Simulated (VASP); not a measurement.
# K8Au8F31 (a cell with a defect) in VASP: single point with PBEsol

Aim: the single point of K8Au8F31 (a cell with a defect) with PBEsol.

Program: VASP 6.6.1. These are calculated values, not measurements. Logs are shortened: lines on timing, memory, paths and dates and some standing lists are left out, and cuts for length are marked.

## 1. The cell of the first run

The cell holds a defect, 47 atoms: a = 8.557 Å, b = 8.557 Å, c = 11.333 Å, α = 90.00°, β = 90.00°, γ = 90.00°.

## 2. Single point, PBEsol, collinear spin

INCAR

```
SYSTEM = K8Au8F31
PREC = Accurate
ENCUT = 520
EDIFF = 1E-6
ISMEAR = -1
SIGMA = 0.01
LREAL = Auto
LASPH = .TRUE.
NELM = 150
ALGO = Normal
ISIF = 2
LWAVE = .FALSE.
LCHARG = .FALSE.
ISPIN = 2
MAGMOM = 0 0 0 0 0 0 0 0 0.46 0 0 0 0 0 0.02 0 0.19 0 0 0 0.12 0 0 0 0 0 0 0 0 0 0 0.13 0 0 0 0 0 0 0 0 0 0 0 0 0 0 0
LORBIT = 11
NUPDOWN = 1.0
LMAXMIX = 4
GGA = PS
NBANDS = 222
```

KPOINTS

```
Automatic mesh
0
G
  1 1 1
  0 0 0
```

POSCAR

```
K8Au8F31
1.0
    6.0505001800      6.0505001800      0.0000000000
   -6.0505001800      6.0505001800      0.0000000000
    0.0000000000      0.0000000000     11.3334568400
K Au F
8 8 31
Direct
   -0.0001007118      0.0006124769      0.7503993970
    0.0017153458      0.4971259945      0.2548851142
    0.5078305860     -0.0129063069      0.2404948784
    0.4960850385      0.4936602495      0.7455071111
    0.0018128357      0.0011551827      0.2549036595
   -0.0001622156      0.4975203250      0.7504134164
    0.4962032257      0.0044671129      0.7455147266
    0.5077004495      0.5110823639      0.2405314988
    0.2394819971      0.2490998999      0.5024684639
    0.2491213832      0.7490826125     -0.0029395101
    0.7489121764      0.2491040854      0.0034946713
    0.7516233299      0.7490504357      0.5002850133
    0.2519034711      0.2490909883      0.0056206616
    0.2558994979      0.7491349927      0.4965529231
    0.7441708514      0.2490580237      0.4986417097
    0.7526104251      0.7490576521     -0.0039930185
    0.0784593953      0.2490497376      0.6323537281
    0.0978424932      0.7491213019      0.1234287802
    0.5890054386      0.2491341790      0.1244385459
    0.5848139961      0.7490013577      0.6147859088
    0.0698592155      0.2491929411      0.3842711235
    0.0795974766      0.7491121645      0.8850101716
    0.5864918409      0.2490772772      0.8853573385
    0.5970582524      0.7490708409      0.3758969616
    0.4007280962      0.7491004364      0.8710904408
    0.9082766075      0.2490818725      0.8836004114
    0.9184881197      0.7491128327      0.3853403685
    0.2497523048      0.4101744560      0.8866251027
    0.2642069451      0.9109613407      0.3773652107
    0.7349925854      0.4098976464      0.3790250631
    0.7454755983      0.9100754287      0.8772156659
    0.4158915902      0.2491360483      0.6145223664
    0.4198880884      0.7490929387      0.1089152583
    0.9113144498      0.2491467066      0.1217328429
    0.9063013477      0.7490306319      0.6236997834
    0.2546955275      0.4090981538      0.1259315207
    0.2474101236      0.9094072721      0.6157445876
    0.7509494424      0.4100783050      0.6176600714
    0.7588206079      0.9099541786      0.1155981325
    0.2547588895      0.0890435923      0.1258973441
    0.2473184846      0.5888301969      0.6157211537
    0.7510223437      0.0878693838      0.6175323758
    0.7587186906      0.5882427849      0.1156595030
    0.2498139701      0.0880741830      0.8865725454
    0.2641154239      0.5873474847      0.3773334929
    0.7350960771      0.0883508834      0.3789192812
    0.7453927974      0.5879605012      0.8772762663
```

Potentials or basis: VASP PAW PBE potentials, release 64 (K_sv, Au, F).

The run is started by

```sh
$ cat potpaw_PBE.64/K_sv/POTCAR potpaw_PBE.64/Au/POTCAR potpaw_PBE.64/F/POTCAR > POTCAR
$ mpirun -np 1 vasp_gam > vasp.out
```

OUTCAR:

```text
SYSTEM = K8Au8F31
   PREC = Accurate
   ENCUT = 520
   EDIFF = 1E-6
   ISMEAR = -1
   LREAL = Auto
   LASPH = .TRUE.
   NELM = 150
   ISIF = 2
   ISPIN = 2
   LORBIT = 11
   NUPDOWN = 1.0
   GGA = PS

 ion  position               nearest neighbor table
   1  1.000  0.001  0.750-  17 2.60  35 2.71  42 2.71  31 2.72  26 2.72  37 2.72  22 2.72  44 2.74

   2  0.002  0.497  0.255-  21 2.64  27 2.71  34 2.72  36 2.72  43 2.72  18 2.75  45 2.75  30 2.78

   3  0.508  0.987  0.240-  33 2.63  46 2.64  39 2.66  24 2.66  40 2.67  29 2.68  19 2.69
   4  0.496  0.494  0.746-  32 2.66  41 2.71  38 2.71  47 2.73  25 2.73  23 2.74  28 2.74  20 2.75

   5  0.002  0.001  0.255-  21 2.64  27 2.71  34 2.72  40 2.72  39 2.72  18 2.75  29 2.75  46 2.78

   6  1.000  0.498  0.750-  17 2.60  35 2.71  38 2.71  47 2.72  26 2.72  41 2.72  22 2.73  28 2.74

   7  0.496  0.004  0.746-  32 2.66  37 2.71  42 2.71  31 2.73  25 2.73  23 2.74  44 2.74  20 2.75

   8  0.508  0.511  0.241-  33 2.63  30 2.64  43 2.66  24 2.66  36 2.67  45 2.68  19 2.69
   9  0.239  0.249  0.502-  32 1.97  21 1.98  17 2.02
  10  0.249  0.749  0.997-  22 1.93  25 1.93  18 1.93  33 1.93
  11  0.749  0.249  0.003-  26 1.93  23 1.93  34 1.93  19 1.94
  12  0.752  0.749  0.500-  35 1.93  20 1.93  27 1.93  24 1.93
  13  0.252  0.249  0.006-  28 1.93  44 1.93  40 1.93  36 1.93
  14  0.256  0.749  0.497-  37 1.93  41 1.93  45 1.94  29 1.94
  15  0.744  0.249  0.499-  38 1.93  42 1.93  46 1.93  30 1.93
  16  0.753  0.749  0.996-  31 1.93  47 1.93  43 1.93  39 1.93
  17  0.078  0.249  0.632-   9 2.02   1 2.60   6 2.60
  18  0.098  0.749  0.123-  10 1.93   2 2.75   5 2.75
  19  0.589  0.249  0.124-  11 1.94   8 2.69   3 2.69
  20  0.585  0.749  0.615-  12 1.93   4 2.75   7 2.75
  21  0.070  0.249  0.384-   9 1.98   2 2.64   5 2.64
  22  0.080  0.749  0.885-  10 1.93   1 2.72   6 2.73
[... 23 lines left out ...]
  46  0.735  0.088  0.379-  15 1.93   3 2.64   5 2.78
  47  0.745  0.588  0.877-  16 1.93   6 2.72   4 2.73

  LATTYP: Found a simple tetragonal cell.
 ALAT       =     8.5566994137
 C/A-ratio  =     1.3245126762

  Lattice vectors:

 A1 = (   6.0505001800,   6.0505001800,   0.0000000000)
 A2 = (  -6.0505001800,   6.0505001800,   0.0000000000)
 A3 = (   0.0000000000,   0.0000000000,  11.3334568400)

Analysis of symmetry for initial positions (statically):
=====================================================================
 Subroutine PRICEL returns:
 Original cell was already a primitive cell.

 Routine SETGRP: Setting up the symmetry group for a
 simple tetragonal supercell.

 Subroutine GETGRP returns: Found  1 space group operations
 (whereof  1 operations were pure point group operations)
 out of a pool of 16 trial point group operations.

The static configuration has the point symmetry C_1 .

Analysis of symmetry for dynamics (positions and initial velocities):
=====================================================================
 Subroutine PRICEL returns:
 Original cell was already a primitive cell.

 Routine SETGRP: Setting up the symmetry group for a
 simple tetragonal supercell.

 Subroutine GETGRP returns: Found  1 space group operations
 (whereof  1 operations were pure point group operations)
 out of a pool of 16 trial point group operations.

The dynamic configuration has the point symmetry C_1 .

Analysis of structural, dynamic, and magnetic symmetry:
=====================================================================
 Subroutine PRICEL returns:
 Original cell was already a primitive cell.

 Routine SETGRP: Setting up the symmetry group for a
 simple tetragonal supercell.

 Subroutine GETGRP returns: Found  1 space group operations
 (whereof  1 operations were pure point group operations)
 out of a pool of 16 trial point group operations.

The overall configuration has the point symmetry C_1 .

 Subroutine INISYM returns: Found  1 space group operations
 (whereof  1 operations are pure point group operations),
 and found     1 'primitive' translations

----------------------------------------------------------------------------------------

[... 142 lines left out ...]
   total plane-waves  NPLWV = 344064
   dimension x,y,z NGX =    64 NGY =   64 NGZ =   84
   dimension x,y,z NGXF=   128 NGYF=  128 NGZF=  168
   ions per type =               8   8  31
   NGX,Y,Z   is equivalent  to a cutoff of  12.43, 12.43, 12.32 a.u.
   NGXF,Y,Z  is equivalent  to a cutoff of  24.87, 24.87, 24.64 a.u.
 SYSTEM =  K8Au8F31
   PREC   = accura    normal or accurate (medium, high low for compatibility)
   ISTART =      0    job   : 0-new  1-cont  2-samecut
   ICHARG =      2    charge: 1-file 2-atom 10-const
   ISPIN  =      2    spin polarized calculation?
   LNONCOLLINEAR =      F non collinear calculations
   LSORBIT =      F    spin-orbit coupling
   LASPH  =      T    aspherical Exc in radial PAW
   ENCUT  =  520.0 eV  38.22 Ry    6.18 a.u.  15.91 15.91 21.07*2*pi/ulx,y,z
   NELM   =    150;   NELMIN=  2; NELMDL= -5     # of ELM steps
   EDIFF  = 0.1E-05   stopping-criterion for ELM
   LREAL  =      T    real-space projection
   EDIFFG = 0.1E-04   stopping-criterion for IOM
   NSW    =      0    number of steps for IOM
   IBRION =     -1    ionic relax: 0-MD 1-quasi-New 2-CG
   NFREE  =      0    steps in history (QN), initial steepest desc. (CG)
   ISIF   =      2    stress and relaxation
   ISYM   =      2    0-nonsym 1-usesym 2-fastsym
   POTIM  = 0.5000    time-step for ionic-motion
   TEBEG  =    0.0;   TEEND  =   0.0 temperature during run
   PSTRESS=    0.0 pullay stress
   NELECT =     377.0000    total number of electrons
   NUPDOWN=       1.0000    fix difference up-down
   EMIN   =  10.00;   EMAX   =-10.00  energy-range for DOS
   EFERMI =   0.00;   METHOD = LEGACY
   ISMEAR =    -1;   SIGMA  =   0.01  broadening in eV -4-tet -1-fermi 0-gaus
   EFERMI_NEDOS =   21; number of points for ismear=-14 and -15
   IALGO  =     38    algorithm
   IMIX   =      4    mixing-type and parameters
     AMIX     =   0.40;   BMIX     =  1.00
     AMIX_MAG =   1.60;   BMIX_MAG =  1.00
  volume/ion in A,a.u.               =      17.66       119.14
  Fermi-wavevector in a.u.,A,eV,Ry     =   1.258530  2.378277 21.550243  1.583898
  Thomas-Fermi vector in A             =   2.392135
   LORBIT       =     11    0 simple, 1 ext, 2 COOP (PROOUT), +10 PAW based schemes
   GGA     = PS    functional components
   LHFCALC =     F    Hartree Fock is set to
   AEXX    =    0.0000 exact exchange contribution
   IVDW    =     0    specifies the selected vdW correction
   LEPSILON=     F    determine dielectric tensor
   LRPA    =     F    only Hartree local field effects (RPA)
 spin polarized calculation
  energy-cutoff  :      520.00
  volume of cell :      829.80
 maximum number of plane-waves:     11166
 NGX is ok and might be reduce to    64
   NGX = 31   NGY = 31   NGZ = 43

 number of electron     376.9999994 magnetization       1.0000030

 Free energy of the ion-electron system (eV)
  ---------------------------------------------------
  ext. energy  EPLUGINS =         0.00000000
  ---------------------------------------------------
  free energy    TOTEN  =      -182.91206223 eV

  energy without entropy =     -182.91206223  energy(sigma->0) =     -182.91206223

 E-fermi :  -0.8462     XC(G=0):  -8.6979

 val. band max:       -0.5707222165   @ k =   0.0000   0.0000   0.0000
 cond. band min:       0.3450556418   @ k =   0.0000   0.0000   0.0000
 fundamental gap:      0.9157778583
 Fermi energy:        -0.3087040766

 spin component 1

 k-point     1 :       0.0000    0.0000    0.0000
  band No.  band energies     occupation
      1     -28.0569      1.00000
      2     -28.0430      1.00000
      3     -27.8336      1.00000
      4     -27.8205      1.00000
      5     -27.7646      1.00000
      6     -27.7518      1.00000
[... 192 lines left out ...]
    199       4.5916      0.00000
    200       5.0801      0.00000
 Fermi energy:        -0.8462296684

 spin component 2

 k-point     1 :       0.0000    0.0000    0.0000
  band No.  band energies     occupation
      1     -28.0565      1.00000
      2     -28.0425      1.00000
      3     -27.8334      1.00000
      4     -27.8203      1.00000
      5     -27.7645      1.00000
      6     -27.7517      1.00000
[... 192 lines left out ...]
    199       4.6626      0.00000
    200       5.0851      0.00000
 [bands above 200 left out]

------------------------ aborting loop because EDIFF is reached ----------------------------------------

  FORCE on cell =-STRESS in cart. coord.  units (eV):
  Direction    XX          YY          ZZ          XY          YZ          ZX
  --------------------------------------------------------------------------------------
  -------------------------------------------------------------------------------------
  Total        0.9295968      0.9478923      3.2098572      0.1645307     -0.5543559     -0.5497844
  in kB        1.7948587      1.8301836      6.1975687      0.3176746     -1.0703463     -1.0615197
  external PRESSURE =       3.2742036 kB  Pullay stress =       0.0000000 kB

 VOLUME and BASIS-vectors are now :
 -----------------------------------------------------------------------------
  energy-cutoff  :      520.00
  volume of cell :      829.80
      direct lattice vectors                 reciprocal lattice vectors
     6.050500180  6.050500180  0.000000000     0.082637796  0.082637796  0.000000000
    -6.050500180  6.050500180  0.000000000    -0.082637796  0.082637796  0.000000000
     0.000000000  0.000000000 11.333456840     0.000000000  0.000000000  0.088234333

 POSITION                                       TOTAL-FORCE (eV/Angst)
 -----------------------------------------------------------------------------------
      6.04619      6.05360      8.50462        -0.010614      0.010149     -0.002319
     -2.99748      3.01824      2.88873        -0.004395      0.008430     -0.000792
     -2.89978      9.04504      2.72564        -0.025182     -0.002575      0.009169
      0.01467      5.98845      8.44917        -0.015113      0.015859      0.011285
      0.00398      0.01796      2.88894         0.008569     -0.008474     -0.001323
      3.03927      9.05977      8.50478         0.011044     -0.011290     -0.007467
[... 39 lines left out ...]
      3.91313      4.98227      4.29447         0.049466     -0.050572     -0.064390
      0.95254      8.06745      9.94257         0.060676     -0.064979     -0.080993
 -----------------------------------------------------------------------------------
    total drift:                                0.005400     -0.016060     -0.001960

  FREE ENERGIE OF THE ION-ELECTRON SYSTEM (eV)
  ---------------------------------------------------
  free  energy   TOTEN  =      -182.9120622330 eV

  energy  without entropy=     -182.9120622330  energy(sigma->0) =     -182.91206223

 total charge

# of ion       s       p       d       tot
------------------------------------------
    1        1.952   5.578   0.023   7.553
    2        1.952   5.577   0.022   7.550
    3        1.953   5.579   0.024   7.555
    4        1.952   5.577   0.021   7.551
    5        1.952   5.577   0.022   7.550
    6        1.952   5.578   0.023   7.553
[... 39 lines left out ...]
   46        1.738   4.303   0.000   6.041
   47        1.738   4.301   0.000   6.039
--------------------------------------------------
tot         73.983 181.603  68.443 324.028

 magnetization (x)

# of ion       s       p       d       tot
------------------------------------------
    1        0.000   0.000   0.000   0.001
    2       -0.000   0.000   0.000   0.000
    3        0.000   0.000   0.000   0.000
    4       -0.000   0.000   0.000   0.000
    5       -0.000   0.000   0.000   0.000
    6        0.000   0.000   0.000   0.001
[... 39 lines left out ...]
   46        0.000   0.000   0.000   0.000
   47        0.000   0.000   0.000   0.000
--------------------------------------------------
tot          0.061   0.343   0.428   0.832
```

Wall time 7 min (1 thread of Intel Xeon Platinum 8375C at 2.90GHz (Ice Lake), shared host); peak memory 1 GiB.

What came out:

| Property | Result |
| --- | --- |
| Free energy | -182.9121 eV |
| Pressure | 0.3 GPa |
| Largest force | 0.900 eV/Å |
| Net moment | 1.00 μB per cell |
| Site moments | K +0.00; Au +0.51, +0.00 (each value once); F +0.23, +0.00, +0.04, -0.00 (each value once) μB |
| Valence electrons inside the program's atomic spheres | K 7.55; Au 9.48, 9.56, 9.55 (each value once); F 6.03, 6.04 (each value once) |

Forces on the atoms (eV/Å):
```
K   -0.011  0.010 -0.002
K   -0.004  0.008 -0.001
K   -0.025 -0.003  0.009
K   -0.015  0.016  0.011
K    0.009 -0.008 -0.001
K    0.011 -0.011 -0.007
K    0.018 -0.014  0.014
K    0.000 -0.028  0.010
Au   0.339  0.343 -0.538
Au   0.007  0.010  0.013
Au  -0.008 -0.006  0.013
Au  -0.003 -0.004 -0.014
Au   0.004  0.006  0.013
Au   0.001  0.000 -0.032
Au   0.047  0.048  0.073
Au  -0.004 -0.003  0.007
F   -0.448 -0.450  0.637
F   -0.052 -0.054  0.083
F   -0.057 -0.058  0.078
F   -0.062 -0.062  0.077
F    0.037  0.034 -0.078
F   -0.060 -0.060 -0.069
F   -0.064 -0.067 -0.088
F   -0.051 -0.050 -0.075
F    0.049  0.051 -0.084
F    0.065  0.066 -0.093
F    0.057  0.057 -0.075
F   -0.065  0.063 -0.088
F   -0.051  0.046 -0.084
F   -0.048  0.047 -0.063
F   -0.066  0.060 -0.085
F    0.090  0.087 -0.085
F    0.051  0.052  0.051
F    0.068  0.068  0.093
F    0.062  0.060  0.091
F   -0.064  0.055  0.078
F   -0.069  0.062  0.094
F   -0.064  0.038  0.051
F   -0.052  0.066  0.078
F    0.051 -0.062  0.075
F    0.060 -0.067  0.096
F    0.038 -0.067  0.050
F    0.067 -0.052  0.083
F    0.061 -0.063 -0.088
F    0.044 -0.049 -0.081
F    0.049 -0.051 -0.064
F    0.061 -0.065 -0.081
```

Caveat: the k points lie up to 0.73 Å⁻¹ apart; the PAW data sets were made with another functional, which shifts forces and pressure a little; spin-orbit coupling is left out, which moves the levels of the heavy elements; the total moment is fixed, so each spin has its own Fermi level and the state may be an excited one.
